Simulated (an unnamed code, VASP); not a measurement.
# WO3: VASP beside the unnamed code

Wanted: the spread between two codes on one cell, functional and k mesh.

Main program and level: unnamed code; plane waves, with VASP 6.6.1 beside it; band structure at LDA, spin-orbit coupling and single point at LDA.

**1. The structure**

The structure is orthorhombic, space group Cmcm (No. 63). The conventional cell has a = 5.478 Å, b = 5.482 Å, c = 7.698 Å, α = 90.00°, β = 90.00°, γ = 90.00°. Nearest to W lie 6 O at 1.80 to 2.09 Å. O has 2 W at 1.94 Å nearest. O has 2 W at 1.80 to 2.09 Å nearest. Farther neighbours and most contacts between anions are not listed.

As a file:

```cif
data_structure
_symmetry_space_group_name_H-M 'Cmcm'
_symmetry_Int_Tables_number 63
_cell_length_a 5.4782
_cell_length_b 5.4815
_cell_length_c 7.6976
_cell_angle_alpha 90.000
_cell_angle_beta 90.000
_cell_angle_gamma 90.000
_cell_volume 231.15
loop_
_atom_site_label
_atom_site_type_symbol
_atom_site_symmetry_multiplicity
_atom_site_Wyckoff_symbol
_atom_site_fract_x
_atom_site_fract_y
_atom_site_fract_z
_atom_site_occupancy
W1 W 4 c 0.50000 0.95724 0.75000 1
O1 O 4 b 0.50000 0.00000 0.50000 1
O2 O 8 g 0.24904 0.75669 0.25000 1
```

**2. VASP: band structure, LDA, spin-orbit coupling**

The same path points are solved in both programs, so levels can be compared one by one.

Lines of VASP's logs that name or quote its potential files are left out.

The input, INCAR:

```
SYSTEM = WO3
PREC = Accurate
ENCUT = 440
EDIFF = 1E-08
NELM = 100
ISMEAR = 0
SIGMA = 0.01
LREAL = .FALSE.
ALGO = Normal
GGA = CA
LNONCOLLINEAR = .TRUE.
MAGMOM = 0 0 0 0 0 0 0 0 0 0 0 0 0 0 0 0 0 0 0 0 0 0 0 0
NBANDS = 80
GGA_COMPAT = .FALSE.
LASPH = .TRUE.
LSORBIT = .TRUE.
LMAXMIX = 4
LORBIT = 11
LWAVE = .TRUE.
LCHARG = .FALSE.
KPAR = 4
```

The input, POSCAR:

```
WO3
1.0
    2.7390828700     -2.7407524700      0.0000000000
    2.7390828700      2.7407524700      0.0000000000
    0.0000000000      0.0000000000      7.6975634000
W O
2 6
Direct
    0.5427626603      0.4572373397      0.7500000000
    0.4572373397      0.5427626603      0.2500000000
    0.5000000000      0.5000000000      0.5000000000
    0.5000000000      0.5000000000      0.0000000000
    0.4923503384      0.0057351137      0.2500000000
    0.9942648863      0.5076496616      0.2500000000
    0.5076496616      0.9942648863      0.7500000000
    0.0057351137      0.4923503384      0.7500000000
```

The input, KPOINTS:

```
Automatic mesh
0
Gamma
4 4 2
0 0 0
```

The input, KPOINTS_OPT:

```
Line mode
8
Line-mode
Reciprocal
  0.00000000   0.00000000   0.00000000 GAMMA
  0.49969550   0.49969550   0.00000000 X

  0.49969550   0.49969550   0.00000000 X
  0.00000000   0.50000000   0.00000000 S

  0.00000000   0.50000000   0.00000000 S
  0.00000000   0.50000000   0.50000000 R

  0.00000000   0.50000000   0.50000000 R
  0.49969550   0.49969550   0.50000000 A

  0.49969550   0.49969550   0.50000000 A
  0.00000000   0.00000000   0.50000000 Z

  0.00000000   0.00000000   0.50000000 Z
  0.00000000   0.00000000   0.00000000 GAMMA

  0.00000000   0.00000000   0.00000000 GAMMA
 -0.50000000   0.50000000   0.00000000 Y

 -0.50000000   0.50000000   0.00000000 Y
 -0.49969550   0.50030450   0.00000000 X1

 -0.49969550   0.50030450   0.00000000 X1
 -0.49969550   0.50030450   0.50000000 A1

 -0.49969550   0.50030450   0.50000000 A1
 -0.50000000   0.50000000   0.50000000 T

 -0.50000000   0.50000000   0.50000000 T
 -0.50000000   0.50000000   0.00000000 Y

  0.00000000   0.00000000   0.50000000 Z
 -0.50000000   0.50000000   0.50000000 T
```

The projector-augmented-wave data sets are W_sv_GW and O_GW (LDA family, release 64).

Run with:

```
$ mpirun -np 8 vasp_ncl
```

Numbers of over 12 decimals in the logs are rounded to 6 here.

Log:

```text
[banner, memory and clock lines left out]
running    8 mpi-ranks, on    1 nodes
 distrk:  each k-point on    2 cores,    4 groups
 distr:  one band on    1 cores,    2 groups

 POSCAR found type information on POSCAR W O
 POSCAR found :  2 types and       8 ions
|                                                                             |
|           W    W    AA    RRRRR   N    N  II  N    N   GGGG   !!!           |
|           W    W   A  A   R    R  NN   N  II  NN   N  G    G  !!!           |
|           W    W  A    A  R    R  N N  N  II  N N  N  G       !!!           |
|           W WW W  AAAAAA  RRRRR   N  N N  II  N  N N  G  GGG   !            |
|           WW  WW  A    A  R   R   N   NN  II  N   NN  G    G                |
|           W    W  A    A  R    R  N    N  II  N    N   GGGG   !!!           |
|                                                                             |
|     For optimal performance we recommend to set                             |
|       NCORE = 2 up to number-of-cores-per-socket                            |
|     NCORE specifies how many cores store one orbital (NPAR=cpu/NCORE).      |
|     This setting can greatly improve the performance of VASP for DFT.       |
|     The default, NCORE=1 might be grossly inefficient on modern             |
|     multi-core architectures or massively parallel machines. Do your        |
|     Unfortunately you need to use the default for GW and RPA                |
|     calculations (for HF NCORE is supported but not extensively tested      |
|     yet).                                                                   |
|                                                                             |

 LDA part: xc-table for (Slater(with rela. corr.)+CA(PZ))
 , standard interpolation
 POSCAR, INCAR and KPOINTS ok, starting setup
 FFT: planning ... GRIDC
 FFT: planning ... GRID_SOFT
 FFT: planning ... GRID
 WAVECAR not read
 entering main loop
       N       E                     dE             d eps       ncg     rms          rms(c)
DAV:   1     0.746856700283E+03    0.74686E+03   -0.34111E+04  2376   0.140E+03
DAV:   2    -0.389038192639E+02   -0.78576E+03   -0.75003E+03  3256   0.632E+02
DAV:   3    -0.107987519829E+03   -0.69084E+02   -0.68463E+02  2832   0.176E+02
DAV:   4    -0.110336577931E+03   -0.23491E+01   -0.23436E+01  3240   0.327E+01
DAV:   5    -0.110393493226E+03   -0.56915E-01   -0.56899E-01  2928   0.448E+00    0.102E+02
DAV:   6    -0.882530286677E+02    0.22140E+02   -0.10455E+02  3192   0.724E+01    0.146E+02
DAV:   7    -0.901727721859E+02   -0.19197E+01   -0.70219E+00  3128   0.168E+01    0.127E+02
DAV:   8    -0.935144255237E+02   -0.33417E+01   -0.43694E+01  3128   0.478E+01    0.173E+02
DAV:   9    -0.875046893332E+02    0.60097E+01   -0.12906E+01  2920   0.261E+01    0.280E+02
DAV:  10    -0.896984496902E+02   -0.21938E+01   -0.10709E+01  3176   0.195E+01    0.225E+02
DAV:  11    -0.874966060158E+02    0.22018E+01   -0.18755E+00  3208   0.103E+01    0.136E+02
DAV:  12    -0.869460318391E+02    0.55057E+00   -0.13647E+00  3136   0.789E+00    0.467E+01
DAV:  13    -0.869312026306E+02    0.14829E-01   -0.20196E-01  3352   0.333E+00    0.857E+00
DAV:  14    -0.869312388721E+02   -0.36241E-04   -0.85612E-03  3048   0.670E-01    0.771E+00
[...]
DAV:  19    -0.869246786549E+02    0.45975E-03   -0.10494E-03  3144   0.226E-01    0.206E-01
DAV:  20    -0.869246856754E+02   -0.70205E-05   -0.74119E-05  2904   0.669E-02    0.617E-02
DAV:  21    -0.869246886532E+02   -0.29778E-05   -0.46650E-06  3312   0.144E-02    0.113E-01
DAV:  22    -0.869246847359E+02    0.39173E-05   -0.54242E-06  3224   0.205E-02    0.314E-02
DAV:  23    -0.869246843433E+02    0.39259E-06   -0.15530E-06  3184   0.789E-03    0.290E-02
DAV:  24    -0.869246843175E+02    0.25799E-07   -0.12430E-07  3112   0.320E-03    0.199E-02
DAV:  25    -0.869246844643E+02   -0.14676E-06   -0.60119E-08  2944   0.163E-03    0.937E-04
DAV:  26    -0.869246844713E+02   -0.70131E-08   -0.19037E-09  1408   0.428E-04
   1 F= -.86924684E+02 E0= -.86924684E+02  d E =0.000000E+00  mag=    -0.0000    -0.0000    -0.0000
 Start KPOINTS_OPT (optional k-point list driver)
k-point batch [1-14\96]
       N       E                     dE             ncg
DAV:   1    -0.235714507627E+04   -0.22274E+05     2384
DAV:   2    -0.131629280626E+05   -0.10806E+05     3384
DAV:   3    -0.140533279696E+05   -0.89040E+03     2976
DAV:   4    -0.140930755370E+05   -0.39748E+02     3232
DAV:   5    -0.140941408896E+05   -0.10654E+01     3120
DAV:   6    -0.140941810744E+05   -0.40185E-01     3312
DAV:   7    -0.140941821600E+05   -0.10856E-02     3184
DAV:   8    -0.140941822155E+05   -0.55491E-04     3336
DAV:   9    -0.140941822192E+05   -0.36409E-05     2952
DAV:  10    -0.140941822195E+05   -0.32968E-06     2136
DAV:  11    -0.140941822195E+05   -0.33486E-07     1880
DAV:  12    -0.140941822195E+05   -0.23592E-08     1704
[...]
k-point batch [85-96\96]
       N       E                     dE             ncg
DAV:   1     0.218095720288E+04   -0.20173E+05     2064
DAV:   2    -0.702043530778E+04   -0.92014E+04     2880
DAV:   3    -0.778764105781E+04   -0.76721E+03     2504
DAV:   4    -0.782057915572E+04   -0.32938E+02     2776
DAV:   5    -0.782159047227E+04   -0.10113E+01     2752
DAV:   6    -0.782161786931E+04   -0.27397E-01     2816
DAV:   7    -0.782161874380E+04   -0.87450E-03     2808
DAV:   8    -0.782161878637E+04   -0.42570E-04     2816
DAV:   9    -0.782161878899E+04   -0.26149E-05     2496
DAV:  10    -0.782161878923E+04   -0.24074E-06     1864
DAV:  11    -0.782161878925E+04   -0.18093E-07     1640
DAV:  12    -0.782161878925E+04   -0.12715E-08     1408
 writing wavefunctions
```

OUTCAR, selected parts (step 2):

```text
ion  position               nearest neighbor table
   1  0.543  0.457  0.750-   7 1.80   8 1.80   3 1.94   4 1.94   7 2.09   8 2.09
   2  0.457  0.543  0.250-   5 1.80   6 1.80   3 1.94   4 1.94   6 2.09   5 2.09
   3  0.500  0.500  0.500-   1 1.94   2 1.94
   4  0.500  0.500  0.000-   1 1.94   2 1.94
   5  0.492  0.006  0.250-   2 1.80   2 2.09
   6  0.994  0.508  0.250-   2 1.80   2 2.09
   7  0.508  0.994  0.750-   1 1.80   1 2.09
   8  0.006  0.492  0.750-   1 1.80   1 2.09

  LATTYP: Found a base centered orthorhombic cell.
 ALAT       =     5.4781657400
 B/A-ratio  =     1.0006095471
 C/A-ratio  =     1.4051351794

 Subroutine GETGRP returns: Found  8 space group operations
 (whereof  4 operations were pure point group operations)

The static configuration has the point symmetry C_2h.
 The point group associated with its full space group is D_2h.

 Found     14 irreducible k-points:

   k-points           NKPTS =     14   k-points in BZ     NKDIM =     14   number of bands    NBANDS=     80

   dimension x,y,z NGX =    28 NGY =   28 NGZ =   54
   dimension x,y,z NGXF=    56 NGYF=   56 NGZF=  108

   ENCUT  =  440.0 eV  32.34 Ry    5.69 a.u.   6.63  6.63 13.17*2*pi/ulx,y,z

   NELECT =      64.0000    total number of electrons

 k-points in reciprocal lattice and weights: Automatic mesh
   0.00000000  0.00000000  0.00000000       0.031
   0.25000000  0.00000000  0.00000000       0.125
   0.50000000  0.00000000  0.00000000       0.062
   0.25000000  0.25000000  0.00000000       0.062
   0.50000000  0.25000000  0.00000000       0.125
  -0.25000000  0.25000000  0.00000000       0.062
   0.50000000  0.50000000  0.00000000       0.031
   0.00000000  0.00000000  0.50000000       0.031
   0.25000000  0.00000000  0.50000000       0.125
[...]
-0.25000000  0.25000000  0.50000000       0.062
   0.50000000  0.50000000  0.50000000       0.031

 average (electrostatic) potential at core
       1 -95.4514       2 -95.4514       3 -73.8015       4 -73.8015       5 -74.1648
       6 -74.1648       7 -74.1648       8 -74.1648

 E-fermi :   1.4661

 k-point     1 :       0.0000    0.0000    0.0000
  band No.  band energies     occupation
    ...
     60       0.0162      1.00000
     61       0.2334      1.00000
     62       0.2334      1.00000
     63       0.2564      1.00000
     64       0.2564      1.00000
     65       2.0342      0.00000
     66       2.0342      0.00000
     67       2.4049      0.00000
     68       2.4049      0.00000
     69       3.1497      0.00000
    ...

 k-point     2 :       0.2500    0.0000    0.0000
  band No.  band energies     occupation
    ...
     60      -0.0155      1.00000
     61       0.2396      1.00000
     62       0.2396      1.00000
     63       0.5838      1.00000
     64       0.5838      1.00000
     65       2.2251      0.00000
     66       2.2251      0.00000
     67       3.7358      0.00000
     68       3.7358      0.00000
     69       4.0308      0.00000
    ...

 k-point     3 :       0.5000    0.0000    0.0000
  band No.  band energies     occupation
    ...
     60      -0.0099      1.00000
     61       0.2453      1.00000
     62       0.2453      1.00000
     63       1.1997      1.00000
     64       1.1997      1.00000
     65       2.2410      0.00000
     66       2.2410      0.00000
     67       5.0053      0.00000
     68       5.0053      0.00000
     69       5.1948      0.00000
    ...

  Total       -8.4811302     -8.0374542    -14.4174827      0.0000000     -0.0000000      0.0000000
  in kB     -117.5725824   -111.4219709   -199.8673083      0.0000000     -0.0000000      0.0000000
  external PRESSURE =    -142.9539539 kB  Pullay stress =       0.0000000 kB

  energy-cutoff  :      440.00
  volume of cell :      115.57
      direct lattice vectors                 reciprocal lattice vectors
     2.739082870 -2.740752470  0.000000000     0.182542852 -0.182431652  0.000000000
     2.739082870  2.740752470  0.000000000     0.182542852  0.182431652  0.000000000
     0.000000000  0.000000000  7.697563400     0.000000000  0.000000000  0.129911239

 POSITION                                       TOTAL-FORCE (eV/Angst)
 -----------------------------------------------------------------------------------
      2.73908     -0.23440      5.77317        -0.000000     -0.272462      0.000000
      2.73908      0.23440      1.92439        -0.000000      0.272462     -0.000000
      2.73908      0.00000      3.84878        -0.000000      0.000000      0.000000
      2.73908      0.00000      0.00000        -0.000000      0.000000      0.000000
      1.36430     -1.33369      1.92439        -0.116258     -0.157027      0.000000
      4.11387     -1.33369      1.92439         0.116258     -0.157027      0.000000
      4.11387      1.33369      5.77317         0.116258      0.157027     -0.000000
      1.36430      1.33369      5.77317        -0.116258      0.157027      0.000000
 -----------------------------------------------------------------------------------
    total drift:                                0.000000      0.000000     -0.000000

  FREE ENERGIE OF THE ION-ELECTRON SYSTEM (eV)
  ---------------------------------------------------
  free  energy   TOTEN  =       -86.9246844713 eV

  energy  without entropy=      -86.9246844713  energy(sigma->0) =      -86.92468447

 Spin-Orbit-Coupling matrix elements
 Ion:    1  E_soc:     -3.1482163
 Ion:    2  E_soc:     -3.1482163
 Ion:    3  E_soc:     -0.0008262
 Ion:    4  E_soc:     -0.0008262
 Ion:    5  E_soc:     -0.0008286
 Ion:    6  E_soc:     -0.0008286
 Ion:    7  E_soc:     -0.0008286
 Ion:    8  E_soc:     -0.0008286

 total charge
# of ion       s       p       d       f       tot
--------------------------------------------------
    1        3.206   6.088   2.697   0.251  12.243
    2        3.206   6.088   2.697   0.251  12.243
    3        1.535   3.435   0.000   0.000   4.970
    4        1.535   3.435   0.000   0.000   4.970
    5        1.546   3.433   0.000   0.000   4.979
    6        1.546   3.433   0.000   0.000   4.979
    7        1.546   3.433   0.000   0.000   4.979
    8        1.546   3.433   0.000   0.000   4.979
--------------------------------------------------
tot         15.668  32.778   5.395   0.502  54.342

 magnetization (x)
# of ion       s       p       d       f       tot
--------------------------------------------------
    1        0.000   0.000   0.000   0.000   0.000
    2        0.000   0.000   0.000   0.000   0.000
    3        0.000   0.000   0.000   0.000   0.000
    4       -0.000  -0.000   0.000   0.000  -0.000
    5        0.000   0.000   0.000   0.000   0.000
    6        0.000  -0.000   0.000   0.000  -0.000
    7       -0.000  -0.000   0.000   0.000  -0.000
    8        0.000   0.000   0.000   0.000   0.000
--------------------------------------------------
tot         -0.000  -0.000   0.000   0.000  -0.000

 magnetization (y)
# of ion       s       p       d       f       tot
--------------------------------------------------
    1        0.000   0.000   0.000   0.000   0.000
    2        0.000   0.000   0.000   0.000   0.000
    3        0.000   0.000   0.000   0.000   0.000
    4        0.000   0.000   0.000   0.000   0.000
    5        0.000   0.000   0.000   0.000   0.000
    6        0.000   0.000   0.000   0.000   0.000
    7        0.000   0.000   0.000   0.000   0.000
    8        0.000   0.000   0.000   0.000   0.000
--------------------------------------------------
tot          0.000   0.000   0.000   0.000   0.000

 magnetization (z)
# of ion       s       p       d       f       tot
--------------------------------------------------
    1        0.000   0.000   0.000   0.000   0.000
    2        0.000   0.000   0.000   0.000   0.000
    3        0.000   0.000   0.000   0.000   0.000
    4        0.000   0.000   0.000   0.000   0.000
    5        0.000  -0.000   0.000   0.000  -0.000
    6       -0.000   0.000   0.000   0.000   0.000
    7        0.000  -0.000   0.000   0.000  -0.000
    8       -0.000   0.000   0.000   0.000   0.000
--------------------------------------------------
tot          0.000   0.000   0.000   0.000   0.000

[... 3 further parts left out ...]
```

This run has no spin polarisation, although W can carry a moment.

(Continued in part 2 of 2.)

[Lines on the potential files, build, host, timing and source positions are cut from VASP's logs without a mark.]

[Logs are printed without paths, hosts, clocks, repeated set-up lines and the standing remarks that a program may print on its own settings, such as how far it seeks lower states.]

[Hosts, paths, dates, database ids (printed as entryN), source tags and the programs' standing remarks are cut or masked in the printed files.]
